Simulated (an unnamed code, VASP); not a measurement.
## Cross-check of Al31O46 (amorphous Al2O3) between VASP and the unnamed code

Aim: how closely do two programs agree when they are given the same cell, functional and k mesh? Of the first pair: The structure shown is the start of the unnamed-code relaxation below; VASP solves that cell, so the two are compared at the walk's first step.

Calculated with the unnamed code; plane waves, with VASP 6.6.1 beside it; PBE.

## 1. The starting structure

The cell holds 154 atoms: 62 Al and 92 O. Cell: a = 12.482 Å, b = 12.482 Å, c = 12.482 Å, α = 90.0°, β = 90.0°, γ = 90.0°. It derives from Al2O3 (amorphous Al2O3). As first built, before any earlier steps moved the atoms or strained the cell (in the runner's words): 155 atoms (62 Al, 93 O) placed at random at 2.7 g/cm^3, melted at 5000 K for 10 ps at fixed volume with the Morse and Coulomb pair potential with partial charges (Pedone, Malavasi, Menziani, Cormack and Segre, J. Phys. Chem. B 110, 11780 (2006)). Quenched from 5000 K to 300 K at 20 K/ps and fixed volume, held 5 ps, then minimised at fixed cell. Nearest the centre at fractional (0.558, 0.974, 0.254): Al35 at 1.72 Å, Al11 at 1.72 Å, O116 at 2.64 Å, Al55 at 2.72 Å, O108 at 2.77 Å, O82 at 2.78 Å, O143 at 2.80 Å, O128 at 2.89 Å.

## 2. The unnamed code: relaxation, PBE

The unnamed code runs on its default PAW (the set named soft_2) files.

The two programs are compared at the cell with which this relaxation starts, whose forces are those of its first step.

The input, input.yaml:

```yaml
crystal:
  lattice:
    - [12.4819, 0.0, 0.0]
    - [0.0, 12.4819, 0.0]
    - [0.0, 0.0, 12.4819]
  atoms:
    - { symbol: Al, position: [0.30609, 0.6718, 0.01711] }
    - { symbol: Al, position: [0.85513, 0.92893, 0.46572] }
[... 1 atom line left out ...]
    - { symbol: Al, position: [0.4377, 0.87774, 0.52973] }
[... 5 atom lines left out ...]
    - { symbol: Al, position: [0.82446, 0.22333, 0.2329] }
    - { symbol: Al, position: [0.42894, 0.92616, 0.25997], spin: 0.6 }
[... 1 atom line left out ...]
    - { symbol: Al, position: [0.18955, 0.06246, 0.18651] }
[... 3 atom lines left out ...]
    - { symbol: Al, position: [0.32079, 0.0111, 0.97308] }
    - { symbol: Al, position: [0.94003, 0.02116, 0.16351] }
[... 4 atom lines left out ...]
    - { symbol: Al, position: [0.62793, 0.30712, 0.34836] }
    - { symbol: Al, position: [0.40337, 0.65878, 0.24319] }
    - { symbol: Al, position: [0.74523, 0.93153, 0.01964] }
    - { symbol: Al, position: [0.27214, 0.00544, 0.39422] }
[... 1 atom line left out ...]
    - { symbol: Al, position: [0.4653, 0.19744, 0.47811] }
[... 6 atom lines left out ...]
    - { symbol: Al, position: [0.64333, 0.05943, 0.32017], spin: 0.6 }
    - { symbol: Al, position: [0.83644, 0.81565, 0.2353] }
[... 1 atom line left out ...]
    - { symbol: Al, position: [0.68028, 0.17399, 0.07956] }
[... 11 atom lines left out ...]
    - { symbol: Al, position: [0.66903, 0.82368, 0.4103] }
[... 4 atom lines left out ...]
    - { symbol: Al, position: [0.60595, 0.77775, 0.17073] }
[... 6 atom lines left out ...]
    - { symbol: Al, position: [0.49156, 0.83715, 0.98553] }
[... 2 atom lines left out ...]
    - { symbol: O, position: [0.44607, 0.95394, 0.64247] }
[... 2 atom lines left out ...]
    - { symbol: O, position: [0.77132, 0.27558, 0.35514] }
    - { symbol: O, position: [0.57285, 0.8296, 0.51417] }
    - { symbol: O, position: [0.32509, 0.7878, 0.5495] }
[... 3 atom lines left out ...]
    - { symbol: O, position: [0.80079, 0.26248, 0.0959] }
    - { symbol: O, position: [0.64652, 0.64505, 0.12084] }
[... 6 atom lines left out ...]
    - { symbol: O, position: [0.39905, 0.92254, 0.40037] }
[... 4 atom lines left out ...]
    - { symbol: O, position: [0.61615, 0.66016, 0.43265] }
[... 3 atom lines left out ...]
    - { symbol: O, position: [0.92762, 0.86572, 0.33287] }
[... 6 atom lines left out ...]
    - { symbol: O, position: [0.93133, 0.13118, 0.26543] }
    - { symbol: O, position: [0.5752, 0.17663, 0.3844] }
[... 1 atom line left out ...]
    - { symbol: O, position: [0.82631, 0.92745, 0.14379] }
[... 3 atom lines left out ...]
    - { symbol: O, position: [0.79402, 0.78839, 0.48012] }
[... 2 atom lines left out ...]
    - { symbol: O, position: [0.71239, 0.12817, 0.21311] }
[... 4 atom lines left out ...]
    - { symbol: O, position: [0.16934, 0.88157, 0.38962] }
[... 2 atom lines left out ...]
    - { symbol: O, position: [0.47126, 0.78334, 0.2231] }
[... 2 atom lines left out ...]
    - { symbol: O, position: [0.56998, 0.23374, 0.02415] }
    - { symbol: O, position: [0.34915, 0.13047, 0.43044] }
[... 3 atom lines left out ...]
    - { symbol: O, position: [0.42175, 0.94341, 0.0402] }
[... 2 atom lines left out ...]
    - { symbol: O, position: [0.30349, 0.99677, 0.24267] }
    - { symbol: O, position: [0.70107, 0.79214, 0.27338] }
[... 4 atom lines left out ...]
    - { symbol: O, position: [0.69576, 0.06241, 0.98631] }
[... 9 atom lines left out ...]
    - { symbol: O, position: [0.72714, 0.9686, 0.40105] }
    - { symbol: O, position: [0.62544, 0.85049, 0.04926] }
[... 2 atom lines left out ...]
    - { symbol: O, position: [0.45297, 0.69635, 0.01768] }
    - { symbol: O, position: [0.30406, 0.67665, 0.34224] }
[... 2 atom lines left out ...]
    - { symbol: O, position: [0.60421, 0.35667, 0.22319] }
[... 2 atom lines left out ...]
    - { symbol: O, position: [0.32905, 0.1556, 0.93962] }
magnetization:
  spin_polarized: true
kpoints:
  mp_grid: { grid: [1, 1, 1] }
hamiltonian:
  xc: pbe
scf:
  occupations: { method: fermi_dirac, width: 0.025 }
  lower_state_search: "off"
output:
  forces: true
  eigenvalues: true
relax:
  f_tol: 0.05
  max_steps: 90
```

Started as:

```sh
$ dft run input.yaml --threads 4 --pin off --max-ram 8192MiB --backend cpu --events-out ev --progress --plain --runs-dir out
```

Numbers of over 12 decimals in the logs are rounded to 6 here.

What it wrote:

```text
Engine: dft, aarch64-unknown-linux-gnu
Pseudopotentials: kind: paw
Pseudopotential: Al, paw, valence charge 3, recommended cutoff 420 eV (normal), Al.paw
Pseudopotential: O, paw, valence charge 6, recommended cutoff 420 eV (normal), O.paw
Functional definition: PBE
  parameter kappa = 0.804
  parameter beta = 0.066725
  exchange = pbe_x(kappa = kappa, mu = beta*pi^2/3)
  correlation = pbe_c(beta = beta)
Crystal: 154 atoms, lattice volume = 1944.653 Å³
Basis set: ecut = 420 eV, 38089 PW (Γ), exchange–correlation on 180×180×180 points (8 copies of the dense FFT grid, shifted against one another)
Bands: 524, of which v1, the nominal top of the filled ones, is band 369 counted from 1 (368 counted from 0)
Symmetry: 1 space group operations
Space group: P1 (ITA 1), of the structure as read, at distance tolerance 1.2e-4 Å
Magnetic group: BNS 1.1 (UNI 1), of the structure as read, at distance tolerance 1.2e-4 Å
k-points: 1
Non-local potential: Al, projectors of the file, l = 0: 2, l = 1: 2, l = 2: 1
Non-local potential: O, projectors of the file, l = 0: 2, l = 1: 2, l = 2: 1
PAW form: soft (Blöchl's): semilocal exchange-correlation on the pseudo side does not see the compensation charge
PAW one-centre angular grid: Al, 110 points (default); XC on 64 Gauss nodes
PAW one-centre angular grid: O, 110 points (default); XC on 64 Gauss nodes
Initial density: superposition of atomic densities (chi_scale 0.1, normalization cell, long waves kept (reshape's long-wave potential 0.20 eV rms))
Starting moments: Σ|m| = 1.2 μB on 2 of 154 sites
Initial wavefunctions: pseudopotential atomic-orbital guess
Functional: x = pbe(κ = 0.804, μ = 0.219515), c = pbe(β = 0.066725)
SCF iter   1: F=—  HF=-85820.147184 eV  |F-HF|=—  |Δ(HF+E_count)|=         —  Δρ=5.99e-2 (↑5.98e-2 ↓5.99e-2)  dr2=3.01e2  dr2_m=4.43e-2  M=0.000 μB ∫|m|=0.213 μB  β_m=0.30  ethr=3.10e-3  ⟨swp⟩=6.0  Hψ=4484  notcnv=0  defer=94
preconditioner: auto → Resta (q_TF=auto, 2.321 Å⁻¹)  ε∞=2.9  [insulator: Δε(μ)=1.913 eV  Ē_g=16.396 eV  σ=0.025 eV  W_gap=1.00  n_scr=436 (ndim 8)  ℏωp=22.9 eV  f_vac=0.028  D(μ)=0.00/eV (n_scr^D=0)  ε∞_Penn≈2.9]
spin=Collinear: Resta preconditioning applied to the charge; magnetization (m = ρ↑ − ρ↓) channel mixes plain (no charge-response kernel on spin).
SCF iter   2: F=—  HF=-85750.511999 eV  |F-HF|=—  |Δ(HF+E_count)|=    6.96e1  Δρ=2.56e-2 (↑2.56e-2 ↓2.56e-2)  dr2=6.18e1  dr2_m=2.23e-2  M=0.000 μB ∫|m|=0.178 μB  β_m=0.30  ethr=3.10e-3  ⟨swp⟩=2.0  Hψ=1956  notcnv=0  defer=298
SCF iter   3: F=—  HF=-85736.907445 eV  |F-HF|=—  |Δ(HF+E_count)|=    1.36e1  Δρ=1.56e-2 (↑1.56e-2 ↓1.56e-2)  dr2=1.03e1  dr2_m=1.11e-2  M=0.000 μB ∫|m|=0.147 μB  β_m=0.30  ethr=3.10e-3  ⟨swp⟩=2.0  Hψ=1800  notcnv=0  defer=298
SCF iter   4: F=—  HF=-85736.033148 eV  |F-HF|=—  |Δ(HF+E_count)|=   8.74e-1  Δρ=2.30e-3 (↑2.28e-3 ↓2.30e-3)  dr2=4.03e-1  dr2_m=5.32e-3  M=0.000 μB ∫|m|=0.113 μB  β_m=0.30  ethr=1.39e-3  ⟨swp⟩=3.0  Hψ=1362  notcnv=0  defer=298
SCF iter   5: F=—  HF=-85736.159988 eV  |F-HF|=—  |Δ(HF+E_count)|=   1.27e-1  Δρ=1.47e-3 (↑1.46e-3 ↓1.47e-3)  dr2=1.08e-1  dr2_m=2.83e-3  M=0.000 μB ∫|m|=0.088 μB  β_m=0.30  ethr=5.47e-5  ⟨swp⟩=2.0  Hψ=1278  notcnv=0  defer=298
SCF iter   6: F=—  HF=-85736.253534 eV  |F-HF|=—  |Δ(HF+E_count)|=   9.35e-2  Δρ=8.40e-4 (↑8.33e-4 ↓8.40e-4)  dr2=3.52e-2  dr2_m=1.56e-3  M=0.000 μB ∫|m|=0.067 μB  β_m=0.30  ethr=1.46e-5  ⟨swp⟩=3.0  Hψ=1356  notcnv=0  defer=298
Mixer restart at iter 6: flushing history
spin-set hold released at iteration 6 (site moments contracting): the magnetisation degrees of freedom join the quasi-Newton model from the next iteration; the mixer history was flushed
SCF iter   7: F=—  HF=-85736.278397 eV  |F-HF|=—  |Δ(HF+E_count)|=   2.49e-2  Δρ=6.24e-4 (↑6.18e-4 ↓6.24e-4)  dr2=2.20e-2  dr2_m=8.70e-4  M=0.000 μB ∫|m|=0.053 μB  β_m=0.65  ethr=4.77e-6  ⟨swp⟩=2.0  Hψ=752  notcnv=0  defer=298
SCF iter   8: F=—  HF=-85736.318102 eV  |F-HF|=—  |Δ(HF+E_count)|=   3.97e-2  Δρ=1.75e-4 (↑1.70e-4 ↓1.75e-4)  dr2=2.46e-3  dr2_m=2.38e-5  M=0.000 μB ∫|m|=0.009 μB  β_m=0.62  ethr=2.98e-6  ⟨swp⟩=2.0  Hψ=1354  notcnv=0  defer=298
SCF iter   9: F=—  HF=-85736.319533 eV  |F-HF|=—  |Δ(HF+E_count)|=   1.43e-3  Δρ=6.58e-5 (↑6.58e-5 ↓6.43e-5)  dr2=3.78e-4  dr2_m=1.05e-5  M=0.000 μB ∫|m|=0.003 μB  β_m=0.76  ethr=3.34e-7  ⟨swp⟩=2.0  Hψ=1505  notcnv=0  defer=298
SCF iter  10: F=—  HF=-85736.319884 eV  |F-HF|=—  |Δ(HF+E_count)|=   3.51e-4  Δρ=2.67e-5 (↑2.67e-5 ↓2.63e-5)  dr2=4.16e-5  dr2_m=3.30e-7  M=0.000 μB ∫|m|=0.001 μB  β_m=0.68  ethr=5.12e-8  ⟨swp⟩=2.0  Hψ=1487  notcnv=0  defer=298
SCF iter  11: F=-85736.319904 eV  HF=-85736.319899 eV  |F-HF|=4.40e-6  |Δ(HF+E_count)|=   1.58e-5  Δρ=7.95e-6 (↑7.92e-6 ↓7.95e-6)  dr2=5.07e-6  dr2_m=1.82e-7  M=0.000 μB ∫|m|=0.001 μB  ethr=5.63e-9  ⟨swp⟩=15.0  Hψ=6283  notcnv=0
[...]
- { symbol: Al, position: [0.00206625, 0.690828, 0.107046] }
    - { symbol: Al, position: [0.769062, 0.464929, 0.620843] }
    - { symbol: Al, position: [0.667448, 0.815672, 0.409072] }
    - { symbol: Al, position: [0.190968, 0.646864, 0.259883] }
    - { symbol: Al, position: [0.649788, 0.088985, 0.847315] }
    - { symbol: Al, position: [0.857033, 0.668720, 0.527501] }
    - { symbol: Al, position: [0.994526, 0.999531, 0.622494] }
    - { symbol: Al, position: [0.609043, 0.767977, 0.166222] }
    - { symbol: Al, position: [0.817006, 0.368991, 0.00840049] }
    - { symbol: Al, position: [0.075322, 0.033161, 0.964084] }
    - { symbol: Al, position: [0.544455, 0.330567, 0.689161] }
    - { symbol: Al, position: [0.415856, 0.569831, 0.660508] }
    - { symbol: Al, position: [0.069421, 0.862621, 0.294921] }
    - { symbol: Al, position: [0.243645, 0.326318, 0.185807] }
    - { symbol: Al, position: [0.492406, 0.838535, 0.986706] }
    - { symbol: O, position: [0.053846, 0.576855, 0.057211] }
    - { symbol: O, position: [0.123860, 0.556233, 0.345748] }
    - { symbol: O, position: [0.447768, 0.954525, 0.643489] }
    - { symbol: O, position: [0.899552, 0.342616, 0.892252] }
    - { symbol: O, position: [0.728777, 0.199582, 0.792591] }
    - { symbol: O, position: [0.768636, 0.271849, 0.353369] }
    - { symbol: O, position: [0.572915, 0.826797, 0.515398] }
    - { symbol: O, position: [0.325609, 0.789585, 0.550446] }
    - { symbol: O, position: [0.382797, 0.563587, 0.514705] }
    - { symbol: O, position: [0.295029, 0.638858, 0.156144] }
    - { symbol: O, position: [0.926738, 0.089583, 0.733763] }
    - { symbol: O, position: [0.794815, 0.254132, 0.096765] }
    - { symbol: O, position: [0.651318, 0.638889, 0.116607] }
    - { symbol: O, position: [0.712101, 0.00401976, 0.749920] }
    - { symbol: O, position: [0.494322, 0.303039, 0.824478] }
    - { symbol: O, position: [0.245113, 0.567172, 0.948973] }
    - { symbol: O, position: [0.808143, 0.888033, 0.899874] }
    - { symbol: O, position: [0.107522, 0.083774, 0.668660] }
    - { symbol: O, position: [0.304442, 0.585754, 0.734430] }
    - { symbol: O, position: [0.402659, 0.926051, 0.402619] }
    - { symbol: O, position: [0.824626, 0.484697, 0.078433] }
    - { symbol: O, position: [0.071118, 0.975433, 0.207017] }
    - { symbol: O, position: [0.862596, 0.431320, 0.720260] }
    - { symbol: O, position: [0.871897, 0.687402, 0.179049] }
[...]
- { symbol: O, position: [0.456399, 0.697074, 0.020959] }
    - { symbol: O, position: [0.306863, 0.681040, 0.343778] }
    - { symbol: O, position: [0.817858, 0.409658, 0.496948] }
    - { symbol: O, position: [0.699187, 0.377725, 0.920242] }
    - { symbol: O, position: [0.603491, 0.359958, 0.224008] }
    - { symbol: O, position: [0.078152, 0.508089, 0.814829] }
    - { symbol: O, position: [0.745788, 0.601351, 0.589620] }
    - { symbol: O, position: [0.328841, 0.157409, 0.938344] }
```

The job ended after 8.5 min (4 threads of Arm Neoverse V2, shared host; peak memory 4.8 GiB).

## 3. VASP: single point, PBE, start cell, pair 1

The same cell, functional, mesh and smearing now go to VASP, with its own data sets.

Lines of VASP's logs that name or quote its potential files are left out.

The input, INCAR:

```
SYSTEM = Al31O46
PREC = Accurate
ENCUT = 520
EDIFF = 1E-06
NELM = 200
ISMEAR = -1
SIGMA = 0.025
LREAL = Auto
ALGO = Normal
GGA = PE
NBANDS = 476
ISPIN = 2
MAGMOM = 0 0 -0 0 0 -0 -0 0 0 -0 -0 0 -0 0 0 0 -0 -0 0 -0 0 0 0 -0 0 0 0 -0 0 0 0 -0 0 -0 0 -0 -0 0 -0 0 -0 0 0 -0 0 0 0 0 0 0 0 0 0 0 -0 0 0 -0 0 0 -0 -0 0 -0 0 -0 -0 0 0 -0 -0 -0 -0 -0 0 -0 -0 -0 -0 0 -0 0 0 -0 0 -0 -0 0 -0 -0 0 -0 -0 -0 0 -0 0 0 0 -0 -0 0 0 -0 0 0 -0 0 -0 -0 -0 0 -0 -0 0 0 -0 0 -0 0 -0 -0 -0 0 0 0 0 -0 0 -0 -0 0 -0 -0 0 0 -0 -0 0 0 0 0 -0 -0 -0 0 -0 -0 -0 -0 0 0 -0 -0
LORBIT = 11
LWAVE = .FALSE.
LCHARG = .FALSE.
ISIF = 2
LASPH = .TRUE.
GGA_COMPAT = .FALSE.
```

The input, POSCAR:

```
Al31O46
1.0
   12.4819000000      0.0000000000      0.0000000000
    0.0000000000     12.4819000000      0.0000000000
    0.0000000000      0.0000000000     12.4819000000
Al O
62 92
Direct
    0.3060912201      0.6717967617      0.0171127793
    0.8551262228      0.9289290893      0.4657223660
[... 1 atom line left out ...]
    0.4376977864      0.8777429718      0.5297270448
[... 5 atom lines left out ...]
    0.8244578149      0.2233313838      0.2328972352
    0.4289411067      0.9261570754      0.2599684343
[... 1 atom line left out ...]
    0.1895464633      0.0624584398      0.1865100666
[... 3 atom lines left out ...]
    0.3207925076      0.0110960671      0.9730810213
    0.9400331680      0.0211586377      0.1635087607
[... 4 atom lines left out ...]
    0.6279332473      0.3071167050      0.3483604259
    0.4033680770      0.6587779104      0.2431921422
    0.7452310946      0.9315328596      0.0196364336
    0.2721380559      0.0054398769      0.3942188289
[... 1 atom line left out ...]
    0.4652977511      0.1974378901      0.4781083008
[... 6 atom lines left out ...]
    0.6433315441      0.0594300547      0.3201676027
    0.8364431697      0.8156530656      0.2353007154
[... 1 atom line left out ...]
    0.6802810470      0.1739879345      0.0795632075
[... 11 atom lines left out ...]
    0.6690327594      0.8236806896      0.4102981117
[... 4 atom lines left out ...]
    0.6059494148      0.7777501823      0.1707272130
[... 6 atom lines left out ...]
    0.4915597786      0.8371481906      0.9855310490
[... 2 atom lines left out ...]
    0.4460699092      0.9539413070      0.6424662912
[... 2 atom lines left out ...]
    0.7713168668      0.2755830442      0.3551382402
    0.5728534919      0.8296012626      0.5141685160
    0.3250867256      0.7877967297      0.5494996755
[... 3 atom lines left out ...]
    0.8007915462      0.2624760653      0.0958988616
    0.6465201612      0.6450540382      0.1208389748
[... 6 atom lines left out ...]
    0.3990498241      0.9225438435      0.4003717383
[... 4 atom lines left out ...]
    0.6161481826      0.6601639174      0.4326504779
[... 3 atom lines left out ...]
    0.9276231984      0.8657175590      0.3328659900
[... 6 atom lines left out ...]
    0.9313325696      0.1311819515      0.2654323460
    0.5752008909      0.1766317628      0.3843966063
[... 1 atom line left out ...]
    0.8263084947      0.9274469432      0.1437922111
[... 3 atom lines left out ...]
    0.7940217435      0.7883895881      0.4801192126
[... 2 atom lines left out ...]
    0.7123915430      0.1281695896      0.2131085812
[... 4 atom lines left out ...]
    0.1693412061      0.8815725170      0.3896201700
[... 2 atom lines left out ...]
    0.4712583821      0.7833422796      0.2230990474
[... 2 atom lines left out ...]
    0.5699773272      0.2337384533      0.0241469648
    0.3491535744      0.1304689190      0.4304392761
[... 3 atom lines left out ...]
    0.4217466892      0.9434060520      0.0402022128
[... 2 atom lines left out ...]
    0.3034874498      0.9967713249      0.2426713882
    0.7010711510      0.7921390173      0.2733798540
[... 4 atom lines left out ...]
    0.6957594597      0.0624103702      0.9863081742
[... 9 atom lines left out ...]
    0.7271409000      0.9686025365      0.4010527243
    0.6254416395      0.8504875059      0.0492633333
[... 2 atom lines left out ...]
    0.4529678975      0.6963523182      0.0176816030
    0.3040562735      0.6766517918      0.3422395629
[... 2 atom lines left out ...]
    0.6042108974      0.3566684559      0.2231871750
[... 2 atom lines left out ...]
    0.3290524680      0.1556013107      0.9396165648
```

The input, KPOINTS:

```
Automatic mesh
0
Gamma
1 1 1
0 0 0
```

Potentials, in the order of the species: Al and O (PBE family, release 64).

Started as:

```sh
$ export OMP_NUM_THREADS=3
$ mpirun -np 1 vasp_gam
```

What it wrote:

```text
[banner, memory and clock lines left out]
running    1 mpi-ranks, on    1 nodes
[...]
Offloading initialized ...    1 GPUs detected
[...]
LDA part: xc-table for (Slater+PW92), standard interpolation
 POSCAR, INCAR and KPOINTS ok, starting setup
[...]
entering main loop
       N       E                     dE             d eps       ncg     rms          rms(c)
DAV:   1     0.633924086130E+04    0.63392E+04   -0.42231E+05  1928   0.150E+03
DAV:   2    -0.679770513788E+03   -0.70190E+04   -0.67713E+04  2360   0.355E+02
DAV:   3    -0.128635716472E+04   -0.60659E+03   -0.60214E+03  2264   0.110E+02
DAV:   4    -0.129843664382E+04   -0.12079E+02   -0.12030E+02  2224   0.171E+01
[...]
DAV:  17    -0.112686080335E+04    0.21811E-05   -0.47738E-05  2296   0.164E-02    0.135E-02
DAV:  18    -0.112686080184E+04    0.15056E-05   -0.26086E-05  2224   0.103E-02    0.676E-03
DAV:  19    -0.112686080148E+04    0.36253E-06   -0.39304E-06  2032   0.488E-03
   1 F= -.11268608E+04 E0= -.11268608E+04  d E =-.409486E-11  mag=    -0.0000
```

Hardware: 1 × NVIDIA H100 80GB HBM3 (shared with other runs) with 1 MPI rank × 3 threads of AMD EPYC 7R13 (Zen 3), shared host.

Parts of OUTCAR (step 3):

```text
  Total      -35.2743129    -23.0813610    -15.9222816     -1.4523935     -9.5484567    -12.0703879
[...]
15        0.341   0.424   0.000   0.765
   16        0.332   0.409   0.000   0.741
   17        0.342   0.418   0.000   0.761
   18        0.343   0.418   0.000   0.761
   19        0.317   0.387   0.000   0.704
   20        0.304   0.362   0.000   0.666
   21        0.337   0.406   0.000   0.743
   22        0.345   0.433   0.000   0.778
   23        0.344   0.417   0.000   0.761
   24        0.346   0.428   0.000   0.774
   25        0.331   0.399   0.000   0.730
   26        0.303   0.381   0.000   0.684
   27        0.346   0.435   0.000   0.781
   28        0.341   0.424   0.000   0.765
[...]
--------------------------------------------------
tot        163.177 357.556   0.000 520.733

 magnetization (x)
# of ion       s       p       d       tot
------------------------------------------
    1       -0.000  -0.000   0.000  -0.000
    2        0.000   0.000   0.000   0.000
    3        0.000   0.000   0.000   0.000
    4       -0.000  -0.000   0.000  -0.000
    5        0.000   0.000   0.000   0.000
    6       -0.000   0.000   0.000   0.000
    7        0.000   0.000   0.000   0.000
    8       -0.000  -0.000   0.000  -0.000
    9       -0.000  -0.000   0.000  -0.000
   10       -0.000   0.000   0.000  -0.000
   11        0.000   0.000   0.000   0.000
   12        0.000   0.000   0.000   0.000
   13        0.000  -0.000   0.000  -0.000
[...]
--------------------------------------------------
tot          0.000  -0.000   0.000  -0.000

[... 2 further parts left out ...]
[key lines of the parts left out:]
E-fermi :   4.8567
```

The run ends at a pressure of -2.04 GPa, with forces up to 1.5 eV/Å.

## 4. Differences

Known differences besides the potentials themselves: the cutoff is 420 eV in the unnamed code and 520 eV in VASP (PREC = Accurate, projectors in real space). Total energies have different zeros and are not compared.

Forces on 10 of the 154 atoms, those with the largest forces and the largest differences (eV/Å; atoms numbered as in POSCAR):

| atom | unnamed code x, y, z | VASP x, y, z |
| --- | --- | --- |
| Al1 | -0.020, -0.016, -0.005 | 0.003, -0.035, 0.022 |
| Al6 | -0.015, 0.004, -0.029 | -0.036, 0.032, -0.048 |
| Al11 | 1.103, 0.849, 0.153 | 1.109, 0.850, 0.134 |
| Al18 | 0.060, 0.025, 0.012 | 0.038, 0.025, 0.046 |
| Al24 | -0.086, -0.192, 0.050 | -0.078, -0.181, 0.050 |
| Al35 | -1.275, -0.811, -0.071 | -1.280, -0.812, -0.073 |
| Al55 | 0.101, -0.486, -0.130 | 0.096, -0.487, -0.121 |
| O99 | 0.049, 0.246, 0.028 | 0.051, 0.243, 0.030 |
| O108 | -0.198, -0.263, -0.071 | -0.214, -0.271, -0.073 |
| O116 | 0.248, 0.293, 0.023 | 0.249, 0.289, 0.020 |

The forces differ by 10 meV/Å r.m.s., which is 9.5 % of the r.m.s. force of 0.108 eV/Å (both taken over all components). Moments aren't recorded for both runs of this pair, so they may hold unlike magnetic states.

(Part 1 of 2 ends here.)

[Lines on the potential files, build, host, timing and source positions are cut from VASP's logs without a mark.]

[Logs are printed without paths, hosts, clocks, repeated set-up lines and the standing remarks that a program may print on its own settings, such as how far it seeks lower states.]

[Hosts, paths, dates, database ids (printed as entryN), source tags and the programs' standing remarks are cut or masked in the printed files.]

[VASP runs that did not converge can be left out without a line of their own.]
